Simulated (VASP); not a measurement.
# Al8C in VASP: further runs

Al8C is run at these levels: PBE; tasks: single point.

All numbers are computed with VASP 6.6.1; they aren't measurements. Logs are shortened: lines on timing, memory, paths and dates and some standing lists are left out, and cuts for length are marked.

### Step 1. The cell of the first run

The cell holds a slab with vacuum, 9 atoms: a = 2.854 Å, b = 2.854 Å, c = 33.476 Å, α = 90.00°, β = 90.00°, γ = 120.00°.

### Step 2. Single point, PBE

File INCAR:

```
PREC = Accurate
ENCUT = 520
EDIFF = 1E-6
ISMEAR = 0
SIGMA = 0.1
LREAL = False
LASPH = True
NELM = 120
ALGO = Normal
ISIF = 2
LWAVE = False
LCHARG = False
LDIPOL = True
IDIPOL = 3
DIPOL = 0.5 0.5 0.405
GGA = PE
NBANDS = 24
GGA_COMPAT = False
NELMDL = -8
```

File KPOINTS:

```
Automatic mesh
0
Gamma
  9 9 1
```

File POSCAR:

```
Al8C
1.0
    2.8543223330      0.0000000000      0.0000000000
   -1.4271611665      2.4719156510      0.0000000000
    0.0000000000      0.0000000000     33.4760593533
Al C
8 1
Direct
    0.3333333333      0.6666666667      0.1194883770
    0.0000000000      0.0000000000      0.1895622803
    0.6666666667      0.3333333333      0.2596361837
    0.0000000000      0.0000000000      0.3297100869
    0.3333333333      0.6666666667      0.3992195594
    0.0000000000      0.0000000000      0.4696536480
    0.6666666667      0.3333333333      0.5400996810
    0.0000000000      0.0000000000      0.6116627748
    0.3333333333     -0.3333333333      0.7230856863
```

Potentials or basis: VASP PAW PBE potentials, release 64 (Al, C).

Launch:

```sh
$ cat potpaw_PBE.64/Al/POTCAR potpaw_PBE.64/C/POTCAR > POTCAR
$ mpirun -np 1 vasp_std > vasp.out
```

OUTCAR:

```text
PREC = Accurate
   ENCUT = 520
   EDIFF = 1E-6
   ISMEAR = 0
   LREAL = False
   LASPH = True
   NELM = 120
   ISIF = 2
   GGA = PE
   NELMDL = -8

 ion  position               nearest neighbor table
   1  0.333  0.667  0.119-   2 2.87   2 2.87   2 2.87
   2  0.000  0.000  0.190-   1 2.87   1 2.87   1 2.87   3 2.87   3 2.87   3 2.87
   3  0.667  0.333  0.260-   4 2.87   4 2.87   4 2.87   2 2.87   2 2.87   2 2.87
   4  0.000  0.000  0.330-   5 2.85   5 2.85   5 2.85   3 2.87   3 2.87   3 2.87
   5  0.333  0.667  0.399-   4 2.85   4 2.85   4 2.85   6 2.88   6 2.88   6 2.88
   6  0.000  0.000  0.470-   5 2.88   5 2.88   5 2.88   7 2.88   7 2.88   7 2.88
   7  0.667  0.333  0.540-   6 2.88   6 2.88   6 2.88   8 2.91   8 2.91   8 2.91
   8  0.000  0.000  0.612-   7 2.91   7 2.91   7 2.91
   9  0.333  0.667  0.723-

  LATTYP: Found a hexagonal cell.
 ALAT       =     2.8543223330
 C/A-ratio  =    11.7281986573

  Lattice vectors:

 A1 = (   2.8543223330,   0.0000000000,   0.0000000000)
 A2 = (  -1.4271611665,   2.4719156510,   0.0000000000)
 A3 = (   0.0000000000,   0.0000000000,  33.4760593533)

Analysis of symmetry for initial positions (statically):
=====================================================================
 Subroutine PRICEL returns:
 Original cell was already a primitive cell.

 Routine SETGRP: Setting up the symmetry group for a
 hexagonal supercell.

 Subroutine GETGRP returns: Found  6 space group operations
 (whereof  6 operations were pure point group operations)
 out of a pool of 24 trial point group operations.

The static configuration has the point symmetry C_3v.

Analysis of symmetry for dynamics (positions and initial velocities):
=====================================================================
 Subroutine PRICEL returns:
 Original cell was already a primitive cell.

 Routine SETGRP: Setting up the symmetry group for a
 hexagonal supercell.

 Subroutine GETGRP returns: Found  6 space group operations
 (whereof  6 operations were pure point group operations)
 out of a pool of 24 trial point group operations.

The dynamic configuration has the point symmetry C_3v.

 Subroutine INISYM returns: Found  6 space group operations
 (whereof  6 operations are pure point group operations),
 and found     1 'primitive' translations

----------------------------------------------------------------------------------------

                                     Primitive cell

  volume of cell :     236.1952

  direct lattice vectors                    reciprocal lattice vectors
     2.854322333  0.000000000  0.000000000     0.350345856  0.202272274  0.000000000
    -1.427161166  2.471915651  0.000000000     0.000000000  0.404544548  0.000000000
     0.000000000  0.000000000 33.476059353     0.000000000  0.000000000  0.029872094

  length of vectors
     2.854322333  2.854322333 33.476059353     0.404544548  0.404544548  0.029872094

  position of ions in fractional coordinates (direct lattice)
     0.333333333  0.666666667  0.119488377
     0.000000000  0.000000000  0.189562280
     0.666666667  0.333333333  0.259636184
     0.000000000  0.000000000  0.329710087
     0.333333333  0.666666667  0.399219559
     0.000000000  0.000000000  0.469653648
     0.666666667  0.333333333  0.540099681
     0.000000000  0.000000000  0.611662775
     0.333333333  0.666666667  0.723085686

  ion indices of the primitive-cell ions
   primitive index   ion index
                 1           1
                 2           2
                 3           3
                 4           4
                 5           5
                 6           6
                 7           7
                 8           8
                 9           9

----------------------------------------------------------------------------------------

 KPOINTS: Automatic mesh

Automatic generation of k-mesh.
 Grid dimensions read from file:
 generate k-points for:    9    9    1

 Generating k-lattice:

  Cartesian coordinates                     Fractional coordinates (reciprocal lattice)
     0.038927317  0.022474697  0.000000000     0.111111111 -0.000000000  0.000000000
     0.000000000  0.044949394  0.000000000     0.000000000  0.111111111  0.000000000
     0.000000000  0.000000000  0.029872094     0.000000000  0.000000000  1.000000000

  Length of vectors
     0.044949394  0.044949394  0.029872094

  Shift w.r.t. Gamma in fractional coordinates (k-lattice)
     0.000000000  0.000000000  0.000000000

 Subroutine IBZKPT returns following result:
 ===========================================

 Found     12 irreducible k-points:

 Following reciprocal coordinates:
            Coordinates               Weight
  0.000000  0.000000  0.000000      1.000000
  0.111111  0.000000  0.000000      6.000000
  0.222222  0.000000  0.000000      6.000000
  0.333333  0.000000  0.000000      6.000000
  0.444444  0.000000  0.000000      6.000000
  0.111111  0.111111  0.000000      6.000000
  0.222222  0.111111  0.000000     12.000000
  0.333333  0.111111  0.000000     12.000000
  0.444444  0.111111  0.000000      6.000000
  0.222222  0.222222  0.000000      6.000000
  0.333333  0.222222  0.000000     12.000000
  0.333333  0.333333  0.000000      2.000000
   k-points           NKPTS =     12   k-points in BZ     NKDIM =     12   number of bands    NBANDS=     24
   number of dos      NEDOS =    301   number of ions     NIONS =      9
   total plane-waves  NPLWV = 144000
   dimension x,y,z NGX =    24 NGY =   24 NGZ =  250
   dimension x,y,z NGXF=    48 NGYF=   48 NGZF=  500
   ions per type =               8   1
   NGX,Y,Z   is equivalent  to a cutoff of  13.98, 13.98, 12.42 a.u.
   NGXF,Y,Z  is equivalent  to a cutoff of  27.96, 27.96, 24.83 a.u.
 SYSTEM =  unknown system
   PREC   = accura    normal or accurate (medium, high low for compatibility)
   ISTART =      0    job   : 0-new  1-cont  2-samecut
   ICHARG =      2    charge: 1-file 2-atom 10-const
   ISPIN  =      1    spin polarized calculation?
   LNONCOLLINEAR =      F non collinear calculations
   LSORBIT =      F    spin-orbit coupling
   LASPH  =      T    aspherical Exc in radial PAW
   ENCUT  =  520.0 eV  38.22 Ry    6.18 a.u.   5.31  5.31 62.24*2*pi/ulx,y,z
   NELM   =    120;   NELMIN=  2; NELMDL= -8     # of ELM steps
   EDIFF  = 0.1E-05   stopping-criterion for ELM
   LREAL  =      F    real-space projection
   EDIFFG = 0.1E-04   stopping-criterion for IOM
   NSW    =      0    number of steps for IOM
   IBRION =     -1    ionic relax: 0-MD 1-quasi-New 2-CG
   NFREE  =      0    steps in history (QN), initial steepest desc. (CG)
   ISIF   =      2    stress and relaxation
   ISYM   =      2    0-nonsym 1-usesym 2-fastsym
   POTIM  = 0.5000    time-step for ionic-motion
   TEBEG  =    0.0;   TEEND  =   0.0 temperature during run
   PSTRESS=    0.0 pullay stress
   NELECT =      28.0000    total number of electrons
   NUPDOWN=      -1.0000    fix difference up-down
   EMIN   =  10.00;   EMAX   =-10.00  energy-range for DOS
   EFERMI =   0.00;   METHOD = LEGACY
   ISMEAR =     0;   SIGMA  =   0.10  broadening in eV -4-tet -1-fermi 0-gaus
   EFERMI_NEDOS =   21; number of points for ismear=-14 and -15
   IALGO  =     38    algorithm
   IMIX   =      4    mixing-type and parameters
     AMIX     =   0.40;   BMIX     =  1.00
     AMIX_MAG =   1.60;   BMIX_MAG =  1.00
  volume/ion in A,a.u.               =      26.24       177.10
  Fermi-wavevector in a.u.,A,eV,Ry     =   0.804212  1.519740  8.799661  0.646757
  Thomas-Fermi vector in A             =   1.912226
   LORBIT       =      0    0 simple, 1 ext, 2 COOP (PROOUT), +10 PAW based schemes
   GGA     = PE    functional components
   LHFCALC =     F    Hartree Fock is set to
   AEXX    =    0.0000 exact exchange contribution
   IVDW    =     0    specifies the selected vdW correction
   LEPSILON=     F    determine dielectric tensor
   LRPA    =     F    only Hartree local field effects (RPA)
 non-spin polarized calculation
 Gauss-broadening in eV      SIGMA  =   0.10
  energy-cutoff  :      520.00
  volume of cell :      236.20
 maximum number of plane-waves:      6403
 NGX is ok and might be reduce to    24
   NGX = 11   NGY = 11   NGZ =125

 dipolmoment           0.000000      0.000000     -1.117488 electrons x Angstroem

 number of electron      28.0000000 magnetization

 dipolmoment           0.000000      0.000000      0.077592 electrons x Angstroem

 Free energy of the ion-electron system (eV)
  ---------------------------------------------------
  ext. energy  EPLUGINS =         0.00000000
  ---------------------------------------------------
  free energy    TOTEN  =       -31.75801054 eV

  energy without entropy =      -31.72640485  energy(sigma->0) =      -31.74220769

 E-fermi :   2.7012     XC(G=0):  -6.9927

 val. band max:        2.6835051218   @ k =   0.2222   0.1111   0.0000
 cond. band min:       2.7330593441   @ k =   0.3333   0.2222   0.0000
 fundamental gap:      0.0495542223
 Fermi energy:         2.7011809647

 k-point     1 :       0.0000    0.0000    0.0000
  band No.  band energies     occupation
      1      -8.3639      2.00000
      2      -8.0394      2.00000
      3      -7.5892      2.00000
      4      -7.3039      2.00000
      5      -6.9016      2.00000
      6      -6.1071      2.00000
[... 16 lines left out ...]
     23      10.8514      0.00000
     24      12.2249      0.00000

 k-point     2 :       0.1111    0.0000    0.0000
  band No.  band energies     occupation
      1      -8.0654      2.00000
      2      -7.7414      2.00000
      3      -7.2933      2.00000
      4      -7.1069      2.00000
      5      -6.6064      2.00000
      6      -5.8126      2.00000
[... 16 lines left out ...]
     23       9.9573      0.00000
     24      10.3168      0.00000

 k-point     3 :       0.2222    0.0000    0.0000
  band No.  band energies     occupation
      1      -7.1734      2.00000
      2      -6.8513      2.00000
      3      -6.5575      2.00000
      4      -6.3972      2.00000
      5      -5.7234      2.00000
      6      -4.9332      2.00000
[... 16 lines left out ...]
     23       7.9910      0.00000
     24       8.6496      0.00000

 k-point     4 :       0.3333    0.0000    0.0000
  band No.  band energies     occupation
      1      -5.7540      2.00000
      2      -5.6988      2.00000
      3      -5.3785      2.00000
      4      -4.9338      2.00000
      5      -4.2636      2.00000
      6      -3.4815      2.00000
[... 16 lines left out ...]
     23       6.3910      0.00000
     24       7.4193      0.00000

 k-point     5 :       0.4444    0.0000    0.0000
  band No.  band energies     occupation
      1      -5.0406      2.00000
      2      -3.6634      2.00000
      3      -3.3473      2.00000
      4      -2.9111      2.00000
      5      -2.2565      2.00000
      6      -1.5070      2.00000
[... 127 lines left out ...]
 k-point    10 :       0.2222    0.2222    0.0000
  band No.  band energies     occupation
      1      -5.3444      2.00000
      2      -4.8224      2.00000
      3      -4.5035      2.00000
      4      -4.0617      2.00000
      5      -3.3957      2.00000
      6      -2.6194      2.00000
[... 16 lines left out ...]
     23       5.0280      0.00000
     24       5.2309      0.00000

 k-point    11 :       0.3333    0.2222    0.0000
  band No.  band energies     occupation
      1      -4.7590      2.00000
      2      -2.7998      2.00000
      3      -2.4858      2.00000
      4      -2.0538      2.00000
      5      -1.4065      2.00000
      6      -0.6691      2.00000
[... 16 lines left out ...]
     23       3.9999      0.00000
     24       4.2899      0.00000

 k-point    12 :       0.3333    0.3333    0.0000
  band No.  band energies     occupation
      1      -4.5479      2.00000
      2      -0.6259      2.00000
      3      -0.4871      2.00000
      4      -0.4840      2.00000
      5      -0.3313      2.00000
      6      -0.1896      2.00000
[... 16 lines left out ...]
     23       3.8902      0.00000
     24       3.8968      0.00000

------------------------ aborting loop because EDIFF is reached ----------------------------------------

 vacuum level on the upper side and lower side of the slab       (xc-potential included)         0.968        -0.989

  FORCE on cell =-STRESS in cart. coord.  units (eV):
  Direction    XX          YY          ZZ          XY          YZ          ZX
  --------------------------------------------------------------------------------------
  -------------------------------------------------------------------------------------
  Total       -5.4623963     -5.4623963     -0.1884114      0.0000000     -0.0000000      0.0000000
  in kB      -37.0529502    -37.0529502     -1.2780467      0.0000000     -0.0000000      0.0000000
  external PRESSURE =     -25.1279824 kB  Pullay stress =       0.0000000 kB

 VOLUME and BASIS-vectors are now :
 -----------------------------------------------------------------------------
  energy-cutoff  :      520.00
  volume of cell :      236.20
      direct lattice vectors                 reciprocal lattice vectors
     2.854322333  0.000000000  0.000000000     0.350345856  0.202272274  0.000000000
    -1.427161166  2.471915651  0.000000000     0.000000000  0.404544548  0.000000000
     0.000000000  0.000000000 33.476059353     0.000000000  0.000000000  0.029872094

 POSITION                                       TOTAL-FORCE (eV/Angst)
 -----------------------------------------------------------------------------------
     -0.00000      1.64794      4.00000        -0.000000     -0.000000     -0.075001
      0.00000      0.00000      6.34580         0.000000     -0.000000      0.035004
      1.42716      0.82397      8.69160        -0.000000     -0.000000      0.010689
      0.00000      0.00000     11.03739        -0.000000     -0.000000     -0.130227
     -0.00000      1.64794     13.36430        -0.000000     -0.000000      0.181179
      0.00000      0.00000     15.72215        -0.000000     -0.000000     -0.036103
      1.42716      0.82397     18.08041         0.000000     -0.000000     -0.011268
      0.00000      0.00000     20.47606        -0.000000     -0.000000      0.275786
     -0.00000      1.64794     24.20606         0.000000      0.000000     -0.250058
 -----------------------------------------------------------------------------------
    total drift:                                0.000000     -0.000000      0.000106

  FREE ENERGIE OF THE ION-ELECTRON SYSTEM (eV)
  ---------------------------------------------------
  free  energy   TOTEN  =       -31.7580105384 eV

  energy  without entropy=      -31.7264048476  energy(sigma->0) =      -31.74220769

 vacuum level on the upper side and lower side of the slab         8.753         6.766
```

Run time: 6.3 min. Hardware: 1 thread of Intel Xeon 8481C, shared host; peak memory 0.39 GiB.

Results:

```
Free energy            : -31.7580 eV
Largest force          : 0.276 eV/Å
Band gap on the k mesh : zero (bands 14 and 15 overlap by 2.38 eV)
```

Forces in eV/Å, atoms in the order of the input:
```
Al   0.000  0.000 -0.075
Al   0.000  0.000  0.035
Al   0.000  0.000  0.011
Al   0.000  0.000 -0.130
Al   0.000  0.000  0.181
Al   0.000  0.000 -0.036
Al   0.000  0.000 -0.011
Al   0.000  0.000  0.276
C    0.000  0.000 -0.250
```

### Step 3. Single point, PBE

File INCAR:

```
PREC     = Accurate       # precision mode
ENCUT    = 520            # plane-wave cutoff, eV
EDIFF    = 1E-6           # SCF threshold, eV
ISMEAR   = 0              # smearing method
SIGMA    = 0.1            # smearing width, eV
LREAL    = False          # projectors in reciprocal space
LASPH    = True           # aspherical terms in the spheres
NELM     = 120            # most SCF steps
ALGO     = Normal         # electronic algorithm
ISIF     = 2              # what is computed and relaxed
LWAVE    = False          # write WAVECAR
LCHARG   = True           # write CHGCAR
LDIPOL   = True         
IDIPOL   = 3            
DIPOL    = 0.5 0.5 0.396
GGA      = PE             # functional
LELF     = True           # ELF
LVHAR    = True         
LVACPOTAV= True         
NBANDS   = 24             # bands
GGA_COMPAT= False        
NELMDL   = -8
```

File KPOINTS:

```
regular mesh
0
Gamma
  9 9 1
```

Changes to POSCAR since step 2:

```diff
@@ -16,2 +16,2 @@
     0.0000000000      0.0000000000      0.6116627748
-    0.3333333333     -0.3333333333      0.7230856863
+    0.3333333333     -0.3333333333      0.6418335900
```

Potentials or basis: VASP PAW PBE potentials, release 64 (Al, C).

Launch:

```sh
$ cat potpaw_PBE.64/Al/POTCAR potpaw_PBE.64/C/POTCAR > POTCAR
$ mpirun -np 1 vasp_std > vasp.out
```

Wall time 4 min (1 thread of Intel Xeon (Emerald Rapids), shared host); peak memory 0.38 GiB.

The run converged. Its results:

| Item | Value |
| --- | --- |
| Free energy | -34.8641 eV |
| Largest force | 0.544 eV/Å |
| Band gap on the k mesh | zero (bands 14 and 15 overlap by 2.93 eV) |

Forces in eV/Å, atoms in the order of the input:
```
Al   0.000  0.000 -0.096
Al   0.000  0.000  0.020
Al   0.000  0.000 -0.029
Al   0.000  0.000 -0.047
Al   0.000  0.000  0.172
Al   0.000  0.000 -0.136
Al   0.000  0.000 -0.158
Al   0.000  0.000 -0.271
C    0.000  0.000  0.544
```

Levels at points of the mesh, in eV from the Fermi level:
| k point | band 9 | band 10 | band 11 | band 12 | band 13 | band 14 | band 15 | band 16 |
| --- | --- | --- | --- | --- | --- | --- | --- | --- |
| (0.00, 0.00, 0.00) | -4.61 | -3.21 | -1.79 | -0.28 | 1.40 | 1.72 | 1.72 | 3.03 |

[end of part 1 of 2]

The gap in the log of VASP goes by the Fermi energy; the results here count the filled bands.